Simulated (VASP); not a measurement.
**MgRh: single point with r2SCAN**

MgRh:

```
Mg Rh
1.0
     3.09174    0.00000    0.00000
     0.00000    3.09174    0.00000
     0.00000    0.00000    3.09174
Mg Rh
1 1
Direct
  0.00000 0.00000 0.00000
  0.50000 0.50000 0.50000
```

```yaml
Program: VASP 6.6.1
Task: single point
Functional: r2SCAN
Potentials_or_basis: VASP PAW PBE potentials, release 64 (Mg, Rh_pv)
Cutoff: 520 eV
k_mesh: 10 × 10 × 10
Occupations: fermi-dirac, width 0.1 eV
Spin: no spin polarisation
```

```yaml
Pressure: -0.2 GPa
```

Levels at points of the mesh, in eV from the Fermi level:
```csv
k point,band 5,band 6,band 7,band 8,band 9,band 10,band 11,band 12,band 13,band 14
"(0.00, 0.00, 0.00)",-3.07,-3.07,-0.33,-0.33,-0.33,8.90,8.90,8.90,12.01,12.01
"(0.50, 0.00, 0.00)",-2.66,-2.53,-1.42,-1.42,-0.18,1.84,9.67,12.44,12.44,16.18
"(0.50, 0.50, 0.00)",-2.67,-1.26,-1.26,0.69,0.69,0.75,4.87,7.90,15.63,16.03
"(0.50, 0.50, 0.50)",-3.40,-3.40,0.82,0.82,4.80,4.80,4.80,8.48,9.63,9.63
```

Run time: 3.1 min on 1 thread of AMD EPYC 7R13, with other jobs on the host, peak memory 0.13 GiB.

Caveat: the PAW data sets were made with another functional, which shifts forces and pressure a little.
